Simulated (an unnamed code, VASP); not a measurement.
# SiC (Moissanite 3C): VASP beside the unnamed code

Aim: how closely do two programs agree when they are given the same cell, functional and k mesh? Of the first pair: The structure shown is the end of the unnamed-code relaxation below.

Program: the unnamed code. Level of theory: plane waves, with VASP 6.6.1 beside it; LDA. Results are calculated unless marked as measured.

**1. Set-up**

Symmetry: I-4m2, No. 119, tetragonal system. The conventional cell has a = 3.122 Å, b = 3.122 Å, c = 4.266 Å, α = 90.00°, β = 90.00°, γ = 90.00°. Nearest to C lie 4 Si at 1.89 Å. Si has 4 C at 1.89 Å nearest. Farther neighbours are not listed.

**2. The unnamed code: relaxation, LDA**

The unnamed code runs on its PAW soft_1 files.

This run makes the geometry at which the two programs are then compared.

Contents of input.yaml:

```yaml
crystal:
  lattice:
    - [0.0, 2.2078248118, 2.1489877316]
    - [2.2078248118, 0.0, 2.1489877316]
    - [2.2078248118, 2.2078248118, 0.0]
  atoms:
    - { symbol: C, position: [0.75, 0.75, 0.75] }
    - { symbol: Si, position: [0.0, 0.0, 0.0] }
  conventional_axes: [[-1, 1, 1], [1, -1, 1], [1, 1, -1]]
kpoints:
  mp_grid: { grid: [12, 12, 12] }
hamiltonian:
  xc: lda
  pseudopotentials: { kind: paw, paw: { folder: soft_1 }, xc_functional: pbe }
scf:
  occupations: { method: gaussian, width: 0.02 }
output:
  forces: true
  stress: true
  eigenvalues: true
relax:
  adjacent_minimum: "off"
  f_tol: 0.001
  max_steps: 60
  cell: { stress_tol: 0.01, fix: [a, b, gamma] }
```

Launch:

```console
$ dft run input.yaml --threads 4 --pin off --max-ram 10240MiB --backend cpu --events-out ev --progress --plain --runs-dir out
```

Numbers of over 12 decimals in the logs are rounded to 6 here.

The program printed:

```text
Engine: dft, aarch64-unknown-linux-gnu
Pseudopotentials: kind: paw
Pseudopotential: C, paw, valence charge 4, recommended cutoff 420 eV (normal), soft_1/C.paw
Pseudopotential: Si, paw, valence charge 4, recommended cutoff 420 eV (normal), soft_1/Si.paw
Functional definition: SPW92
  exchange = slater_x
  correlation = pw_c
Crystal: 2 atoms, lattice volume = 20.950 Å³
Basis set: ecut = 420 eV, 411 PW (Γ)
Bands: 8, of which v1, the nominal top of the filled ones, is band 4 counted from 1 (3 counted from 0)
Symmetry: 8 space group operations
Space group: I-4m2 (ITA 119), of the structure as read, at distance tolerance 2.8e-5 Å
k-points: 163 of 1728 (time reversal used)
Non-local potential: C, projectors of the file, l = 0: 2, l = 1: 2, l = 2: 1
Non-local potential: Si, projectors of the file, l = 0: 2, l = 1: 2, l = 2: 1
PAW form: soft (Blöchl's): semilocal exchange-correlation on the pseudo side does not see the compensation charge
PAW frozen core: C, regenerated for the run's functional, and the local potential with it (the file was generated under x = pbe(κ = 0.804, μ = 0.219515), c = pbe(β = 0.066725))
PAW frozen core: Si, regenerated for the run's functional, and the local potential with it (the file was generated under x = pbe(κ = 0.804, μ = 0.219515), c = pbe(β = 0.066725))
PAW one-centre angular grid: C, 110 points (default); XC on 64 Gauss nodes
PAW one-centre angular grid: Si, 110 points (default); XC on 64 Gauss nodes
Initial density: superposition of atomic densities (chi_scale 0.1, normalization cell, long waves kept (reshape's long-wave potential 0.00 eV rms))
Initial wavefunctions: pseudopotential atomic-orbital guess
Functional: x = slater, c = lda
SCF iter   1: F=—  HF=-853.681714 eV  |F-HF|=—  |Δ(HF+E_count)|=         —  Δρ=1.35e-1  dr2=4.67e0  ethr=3.10e-3  ⟨swp⟩=6.1  Hψ=11238  notcnv=0
preconditioner: auto → none  [insulator: Δε(μ)=3.057 eV  Ē_g=14.524 eV  σ=0.020 eV  W_gap=1.00  n_scr=0 (ndim 8)  ℏωp=22.9 eV  f_vac=0.000  D(μ)=0.00/eV (n_scr^D=0)  ε∞_Penn≈3.5]
SCF iter   2: F=—  HF=-852.296259 eV  |F-HF|=—  |Δ(HF+E_count)|=    1.39e0  Δρ=5.08e-2  dr2=3.66e-1  ethr=3.10e-3  ⟨swp⟩=3.0  Hψ=4504  notcnv=0
SCF iter   3: F=—  HF=-852.190812 eV  |F-HF|=—  |Δ(HF+E_count)|=   1.05e-1  Δρ=1.88e-2  dr2=3.90e-2  ethr=3.10e-3  ⟨swp⟩=2.2  Hψ=2729  notcnv=0
SCF iter   4: F=—  HF=-852.182133 eV  |F-HF|=—  |Δ(HF+E_count)|=   8.68e-3  Δρ=1.30e-3  dr2=1.87e-4  ethr=4.88e-4  ⟨swp⟩=2.0  Hψ=1962  notcnv=0
SCF iter   5: F=—  HF=-852.182211 eV  |F-HF|=—  |Δ(HF+E_count)|=   7.81e-5  Δρ=1.75e-4  dr2=2.11e-6  ethr=2.34e-6  ⟨swp⟩=2.3  Hψ=1963  notcnv=0
SCF iter   6: F=—  HF=-852.182212 eV  |F-HF|=—  |Δ(HF+E_count)|=   1.49e-6  Δρ=4.09e-5  dr2=1.58e-7  ethr=1.25e-9  ⟨swp⟩=6.6  Hψ=7269  notcnv=0
SCF iter   7: F=-852.182212 eV  HF=-852.182212 eV  |F-HF|=9.03e-10  |Δ(HF+E_count)|=   4.19e-8  Δρ=6.74e-6  dr2=3.79e-9  ethr=1.25e-9  ⟨swp⟩=4.0  Hψ=3886  notcnv=0
SCF 1 converged in 7 iterations: F = -852.182212 eV  dr2 = 3.79e-9
  greatest PAW one-centre occupation: 0.638 electrons in one spin orbital (limit 2), on the C atom at site 0 (counted from 0), in its partial waves of l = 0
relax step   1: F+E_penalty+E_count = -852.18221245 eV  Δ(F+E_penalty+E_count) = +0.000e0 eV  max|allowed force component| = 2.359e-16 eV/Å  Δτ_max = 0.0000 Å  P = -7.047 GPa  Ω = 20.950 Å³  fix = [a, b, gamma]  reactions: a -9.255, b -9.255 GPa  (7 SCF iters, dr2 threshold 1.00e-7 eV, accepted)
[...]
relax step   2: F+E_penalty+E_count = -852.18347816 eV  Δ(F+E_penalty+E_count) = -1.266e-3 eV  max|allowed force component| = 1.561e-16 eV/Å  Δτ_max = 0.0000 Å  P = -6.040 GPa  Ω = 20.846 Å³  energy of the carried Pulay correction = +1.325e-4 eV  fix = [a, b, gamma]  reactions: a -8.634, b -8.634 GPa  (4 SCF iters, dr2 threshold 2.00e-7 eV, accepted)
[...]
relax step   3: F+E_penalty+E_count = -852.18367365 eV  Δ(F+E_penalty+E_count) = -1.955e-4 eV  max|allowed force component| = 1.804e-16 eV/Å  Δτ_max = 0.0000 Å  P = -5.551 GPa  Ω = 20.796 Å³  energy of the carried Pulay correction = +1.960e-4 eV  fix = [a, b, gamma]  reactions: a -8.327, b -8.327 GPa  (4 SCF iters, dr2 threshold 2.00e-7 eV, accepted)
[...]
relax step   4: F+E_penalty+E_count = -852.18348301 eV  Δ(F+E_penalty+E_count) = +1.906e-4 eV  max|allowed force component| = 1.804e-16 eV/Å  Δτ_max = 0.0000 Å  P = -5.566 GPa  Ω = 20.796 Å³  fix = [a, b, gamma]  reactions: a -8.337, b -8.337 GPa  stress off target by 2.31e-2 GPa on what of the cell is left free  SCF on the basis re-selected at this cell (its energy is not comparable with the rows above)  (5 SCF iters)
[...]
relax step   5: F+E_penalty+E_count = -852.18348483 eV  Δ(F+E_penalty+E_count) = -1.816e-6 eV  max|allowed force component| = 1.943e-16 eV/Å  Δτ_max = 0.0000 Å  P = -5.552 GPa  Ω = 20.795 Å³  energy of the carried Pulay correction = +1.718e-6 eV  fix = [a, b, gamma]  reactions: a -8.329, b -8.329 GPa  (3 SCF iters, dr2 threshold 1.33e-9 eV, accepted)
[...]
relax step   6: F+E_penalty+E_count = -852.18348337 eV  Δ(F+E_penalty+E_count) = +1.458e-6 eV  max|allowed force component| = 1.804e-16 eV/Å  Δτ_max = 0.0000 Å  P = -5.552 GPa  Ω = 20.795 Å³  fix = [a, b, gamma]  reactions: a -8.328, b -8.328 GPa  stress off target by 2.13e-4 GPa on what of the cell is left free  SCF on the basis re-selected at this cell (its energy is not comparable with the rows above)  (4 SCF iters)
basis re-selected at this cell: Δ(F+E_penalty+E_count) = +1.458e-6 eV, ΔP = +0.000 GPa vs the last step (what re-selecting the basis moved, of the pressure what is left beyond the Pulay correction that the steps carried, after the strain that the cell walked since its last selection, with what the two solves' SCF thresholds leave and, on support functions, any second-order correction that the steps lacked; it is no m [...]
SCF converged after 4 iterations
Free energy (F): -852.183483 eV
Harris-Foulkes:  -852.183483 eV  (|F-HF|=4.55e-13)
Internal energy: -852.183483 eV  (E = F + TS)
E sigma→0 (E₀):  -852.183483 eV
Fermi energy:    9.820831 eV
--- Per-component energies (eV) ---
  E_band       = 26.666035
  E_kinetic    = 132.959482
  E_local      = -97.302149  (includes V_loc(G=0)·N_el)
  E_nonlocal   = 47.105398
  E_hartree    = 31.542638
  E_xc         = -104.743297
  E_vxc        = -108.533913  (∫ρ·V_xc dr)
  E_paw        = -577.528148  (= ΣΔE_a)
  E_vpaw       = -10.648107  (= ΣTr[D̂ρ^β])
  E_aug_tail   = 0.000048  (compensation charges beyond the density's cutoff)
  E_ewald      = -284.364618
  E_core_change = 0.147163  (= ΣΔE_core)
  E_smearing   = -0.000000  (= −TS)
  E_closure    = 0.000000  (closes the sum)
  Σ components = -852.183483   (vs F -852.183483, Δ=0.00e0)
--- Forces (eV/Å), atoms counted from 1 ---
  atom   1  C      0.00000000     0.00000000    -0.00000000
  atom   2  Si    -0.00000000    -0.00000000     0.00000000
  max |Σ_I F_I| component: 5.55e-17 eV/Å
--- Stress (GPa, compression-positive) ---
       -8.328484       0.000000      -0.000000
        0.000000      -8.328484       0.000000
       -0.000000       0.000000      -0.000213
  P = ⅓ Tr σ = -5.5524 GPa (-55.524 kbar)
--- Band table (eV; the first three rows and the last of 163) ---
  k-point 0: bands = ["-6.0995", "9.1148", "9.1148", "9.3361", "15.3812", "16.2881", "16.3842", "16.3842"]
  k-point 1: bands = ["-5.9637", "8.4578", "9.0079", "9.1890", "15.5976", "16.4033", "16.5474", "16.6049"]
  k-point 2: bands = ["-5.5601", "6.8361", "8.7437", "8.9696", "15.4126", "16.8289", "16.8676", "17.4343"]
  k-point 162: bands = ["-0.8393", "1.6691", "5.7576", "5.7576", "10.3056", "12.9656", "22.8434", "22.8434"]
--- Relaxed structure (4 steps of the walk, 4 accepted, 2 SCFs on fresh bases) ---
  F+E_penalty+E_count = -852.18348337 eV   max|allowed force component| = 1.804e-16 eV/Å   (the final SCF, on the basis selected at the relaxed cell)
  cell:  # Å, volume = 20.7949 Å³
    - [0, 2.2078248118, 2.133035]
    - [2.2078248118, 0, 2.133035]
    - [2.2078248118, 2.2078248118, 0]
  atoms:
    - { symbol: C, position: [0.750000, 0.750000, 0.750000] }
    - { symbol: Si, position: [0, 0, 0] }
```

The job ended after 4.5 s (4 threads of Arm Neoverse V2, shared host; peak memory 0.32 GiB).

Reading the cycles: dr2 is the Hartree energy of the density residual (eV), the measure of convergence; HF is the Harris–Foulkes estimate of the energy, which meets the free energy F at convergence.

**3. VASP: single point, LDA, cell relaxed in part, pair 1**

The same cell, functional (in two slightly different forms), mesh and smearing now go to VASP, with its own data sets.

Lines of VASP's logs that name or quote its potential files are left out.

Contents of INCAR:

```
SYSTEM = SiC
PREC = Accurate
ENCUT = 600
EDIFF = 1E-06
NELM = 120
ISMEAR = 0
SIGMA = 0.02
LREAL = .FALSE.
ALGO = Normal
GGA = CA
NBANDS = 10
LORBIT = 11
LWAVE = .FALSE.
LCHARG = .FALSE.
ISIF = 2
LASPH = .TRUE.
GGA_COMPAT = .FALSE.
EFERMI = MIDGAP
KPAR = 2
```

Contents of POSCAR:

```
SiC
1.0
    0.0000000000      2.2078248118      2.1330347913
    2.2078248118      0.0000000000      2.1330347913
    2.2078248118      2.2078248118      0.0000000000
C Si
1 1
Direct
    0.7500000000      0.7500000000      0.7500000000
    0.0000000000      0.0000000000      0.0000000000
```

Contents of KPOINTS:

```
Automatic mesh
0
Gamma
12 12 12
0 0 0
```

PAW data sets: C and Si (LDA family, release 64).

Launch:

```console
$ mpirun -np 2 vasp_std
```

The program printed:

```text
[banner, memory and clock lines left out]
running    2 mpi-ranks, on    1 nodes
 distrk:  each k-point on    1 cores,    2 groups
 distr:  one band on    1 cores,    1 groups

 POSCAR found type information on POSCAR C Si
 POSCAR found :  2 types and       2 ions
 LDA part: xc-table for (Slater(with rela. corr.)+CA(PZ))
 , standard interpolation
 POSCAR, INCAR and KPOINTS ok, starting setup
 FFT: planning ... GRIDC
 FFT: planning ... GRID_SOFT
 FFT: planning ... GRID
 WAVECAR not read
 entering main loop
       N       E                     dE             d eps       ncg     rms          rms(c)
DAV:   1     0.571276939537E+01    0.57128E+01   -0.43962E+03  3284   0.766E+02
DAV:   2    -0.178517606545E+02   -0.23565E+02   -0.22321E+02  4362   0.120E+02
DAV:   3    -0.186375858664E+02   -0.78583E+00   -0.78435E+00  3870   0.195E+01
DAV:   4    -0.186412200809E+02   -0.36342E-02   -0.36339E-02  3746   0.168E+00
DAV:   5    -0.186412391405E+02   -0.19060E-04   -0.19059E-04  3808   0.113E-01    0.900E+00
DAV:   6    -0.167128926822E+02    0.19283E+01   -0.74851E+00  3424   0.130E+01    0.394E+00
DAV:   7    -0.166453684000E+02    0.67524E-01   -0.36028E-01  3818   0.378E+00    0.177E+00
DAV:   8    -0.166248452023E+02    0.20523E-01   -0.26624E-02  3480   0.106E+00    0.176E-01
DAV:   9    -0.166244723127E+02    0.37289E-03   -0.18336E-03  4032   0.248E-01    0.945E-02
DAV:  10    -0.166244881154E+02   -0.15803E-04   -0.11741E-04  3464   0.722E-02    0.314E-02
DAV:  11    -0.166244884384E+02   -0.32306E-06   -0.39134E-06  3744   0.130E-02
   1 F= -.16624488E+02 E0= -.16624488E+02  d E =0.000000E+00
```

Parts of OUTCAR (step 3):

```text
ion  position               nearest neighbor table
   1  0.750  0.750  0.750-   2 1.89   2 1.89   2 1.89   2 1.89
   2  0.000  0.000  0.000-   1 1.89   1 1.89   1 1.89   1 1.89

  LATTYP: Found a body centered tetragonal cell.
 ALAT       =     3.1223357922
 C/A-ratio  =     1.3663071068

 Subroutine GETGRP returns: Found  8 space group operations
 (whereof  8 operations were pure point group operations)

The static configuration has the point symmetry D_2d.

 Found    163 irreducible k-points:

   k-points           NKPTS =    163   k-points in BZ     NKDIM =    163   number of bands    NBANDS=     10

   dimension x,y,z NGX =    28 NGY =   28 NGZ =   28
   dimension x,y,z NGXF=    56 NGYF=   56 NGZF=   56

   ENCUT  =  600.0 eV  44.10 Ry    6.64 a.u.   6.13  6.13  6.24*2*pi/ulx,y,z

   NELECT =       8.0000    total number of electrons

 k-points in reciprocal lattice and weights: Automatic mesh
   0.00000000  0.00000000  0.00000000       0.001
   0.08333333 -0.00000000  0.00000000       0.005
   0.16666667  0.00000000  0.00000000       0.005
   0.25000000 -0.00000000  0.00000000       0.005
   0.33333333  0.00000000  0.00000000       0.005
   0.41666667 -0.00000000  0.00000000       0.005
   0.50000000 -0.00000000  0.00000000       0.002
   0.08333333  0.08333333  0.00000000       0.001
   0.16666667  0.08333333  0.00000000       0.005
[...]
-0.33333333  0.16666667  0.50000000       0.002
  -0.25000000  0.25000000  0.50000000       0.001

 average (electrostatic) potential at core
       1 -49.1062       2 -82.0072

 E-fermi :   8.6352

 k-point     1 :       0.0000    0.0000    0.0000
  band No.  band energies     occupation
      1      -7.2706      2.00000
      2       7.9354      2.00000
      3       7.9354      2.00000
      4       8.1562      2.00000
      5      14.2324      0.00000
      6      15.1048      0.00000
      7      15.2018      0.00000
      8      15.2018      0.00000
      9      21.9237      0.00000
    ...

 k-point     2 :       0.0833   -0.0000    0.0000
  band No.  band energies     occupation
      1      -7.1347      2.00000
      2       7.2792      2.00000
      3       7.8287      2.00000
      4       8.0098      2.00000
      5      14.4419      0.00000
      6      15.2244      0.00000
      7      15.3654      0.00000
      8      15.4256      0.00000
      9      21.2532      0.00000
    ...

 k-point     3 :       0.1667    0.0000    0.0000
  band No.  band energies     occupation
      1      -6.7311      2.00000
      2       5.6586      2.00000
      3       7.5650      2.00000
      4       7.7910      2.00000
      5      14.2451      0.00000
      6      15.6471      0.00000
      7      15.6876      0.00000
      8      16.2685      0.00000
      9      20.6155      0.00000
    ...

  Total       -1.0495517     -1.0495517      0.0315782      0.0000000      0.0000000      0.0000000
  in kB      -80.8643775    -80.8643775      2.4329902      0.0000000      0.0000000      0.0000000
  external PRESSURE =     -53.0985882 kB  Pullay stress =       0.0000000 kB

  energy-cutoff  :      600.00
  volume of cell :       20.79
      direct lattice vectors                 reciprocal lattice vectors
     0.000000000  2.207824812  2.133034791    -0.226467244  0.226467244  0.234407803
     2.207824812  0.000000000  2.133034791     0.226467244 -0.226467244  0.234407803
     2.207824812  2.207824812  0.000000000     0.226467244  0.226467244 -0.234407803

 POSITION                                       TOTAL-FORCE (eV/Angst)
 -----------------------------------------------------------------------------------
      3.31174      3.31174      3.19955         0.000000      0.000000     -0.000000
      0.00000      0.00000      0.00000        -0.000000     -0.000000      0.000000
 -----------------------------------------------------------------------------------
    total drift:                                0.000000      0.000000      0.000000

  FREE ENERGIE OF THE ION-ELECTRON SYSTEM (eV)
  ---------------------------------------------------
  free  energy   TOTEN  =       -16.6244884384 eV

  energy  without entropy=      -16.6244884384  energy(sigma->0) =      -16.62448844

 total charge
# of ion       s       p       d       tot
------------------------------------------
    1        0.826   1.706   0.000   2.531
    2        0.712   0.978   0.000   1.690
--------------------------------------------------
tot          1.538   2.683   0.000   4.221

[... 3 further parts left out ...]
```

The run ends at a pressure of -5.31 GPa.

**4. Comparison**

Known differences besides the potentials themselves: the two LDA forms differ slightly; the cutoff is 420 eV in the unnamed code and 600 eV in VASP; VASP's log shows a relativistic correction to its local exchange, the unnamed code's none; the unnamed code's pressure holds a Pulay correction, VASP's none. Total energies have different zeros and are not compared.

Compared:

```
              quantity  unnamed  VASP  difference
        pressure (GPa)   -5.55  -5.31       -0.24
gap on the k mesh (eV)   0.969  0.958      +0.011
```

A gap on the mesh is an upper bound, since the band edges may lie between its points.

**5. The unnamed code: relaxation, LDA**

This run makes the geometry at which the two programs are then compared. The cell compared in this pair holds 21.04 Å³, against 20.79 Å³ for the pair before.

The structure compared here is the end of the unnamed-code relaxation.

input.yaml, as its differences from that of step 2:

```diff
@@ -2,5 +2,5 @@
   lattice:
-    - [0.0, 2.2078248118, 2.1489877316]
-    - [2.2078248118, 0.0, 2.1489877316]
-    - [2.2078248118, 2.2078248118, 0.0]
+    - [0.0, 2.2294701531, 2.1330347913]
+    - [2.2294701531, 0.0, 2.1330347913]
+    - [2.2294701531, 2.2294701531, 0.0]
   atoms:
```

Launch:

```console
$ dft run input.yaml --threads 4 --pin off --max-ram 10240MiB --backend cpu --events-out ev --progress --plain --runs-dir out
```

The program printed:

```text
[...]
Crystal: 2 atoms, lattice volume = 21.205 Å³
Basis set: ecut = 420 eV, 403 PW (Γ)
Bands: 8, of which v1, the nominal top of the filled ones, is band 4 counted from 1 (3 counted from 0)
Symmetry: 8 space group operations
[...]
k-points: 163 of 1728 (time reversal used)
[...]
P = ⅓ Tr σ = -8.0604 GPa (-80.604 kbar)
--- Band table (eV; the first three rows and the last of 163) ---
[...]
--- Relaxed structure (4 steps of the walk, 4 accepted, 2 SCFs on fresh bases) ---
[...]
cell:  # Å, volume = 21.0419 Å³
    - [0, 2.2294701531, 2.116667]
    - [2.2294701531, 0, 2.116667]
    - [2.2294701531, 2.2294701531, 0]
  atoms:
    - { symbol: C, position: [0.75, 0.75, 0.75] }
    - { symbol: Si, position: [0, 0, 0] }
[key lines of the parts left out:]
SCF converged after 4 iterations
Free energy (F): -852.157417 eV
Fermi energy:    9.670599 eV
```

It took 4.6 s on 4 threads of Arm Neoverse V2, shared host; peak memory 0.32 GiB.

**6. VASP: single point, LDA, cell relaxed in part, pair 2**

The same cell, functional (in two slightly different forms), mesh and smearing now go to VASP, with its own data sets.

INCAR is that of step 3.

Contents of POSCAR:

```
SiC
1.0
    0.0000000000      2.2294701531      2.1166674667
    2.2294701531      0.0000000000      2.1166674667
    2.2294701531      2.2294701531      0.0000000000
C Si
1 1
Direct
    0.7500000000      0.7500000000      0.7500000000
    0.0000000000      0.0000000000      0.0000000000
```

KPOINTS is that of step 3.

Launch:

```console
$ mpirun -np 2 vasp_std
```

The program printed:

```text
[... set-up lines as in an earlier step ...]
 entering main loop
       N       E                     dE             d eps       ncg     rms          rms(c)
DAV:   1     0.341002603499E+01    0.34100E+01   -0.43201E+03  3412   0.759E+02
DAV:   2    -0.178930051204E+02   -0.21303E+02   -0.20067E+02  4166   0.116E+02
DAV:   3    -0.185753159586E+02   -0.68231E+00   -0.68082E+00  3798   0.182E+01
DAV:   4    -0.185786840937E+02   -0.33681E-02   -0.33678E-02  3736   0.160E+00
[...]
DAV:   9    -0.165990589060E+02    0.37622E-03   -0.18407E-03  4064   0.247E-01    0.943E-02
DAV:  10    -0.165990752024E+02   -0.16296E-04   -0.11896E-04  3462   0.727E-02    0.312E-02
DAV:  11    -0.165990754586E+02   -0.25621E-06   -0.43780E-06  3784   0.134E-02
   1 F= -.16599075E+02 E0= -.16599075E+02  d E =0.000000E+00
```

[end of part 1 of 2]

[Lines on the potential files, build, host, timing and source positions are cut from VASP's logs without a mark.]

[Logs are printed without paths, hosts, clocks, repeated set-up lines and the standing remarks that a program may print on its own settings, such as how far it seeks lower states.]

[Hosts, paths, dates, database ids (printed as entryN), source tags and the programs' standing remarks are cut or masked in the printed files.]

[VASP runs that did not converge can be left out without a line of their own.]
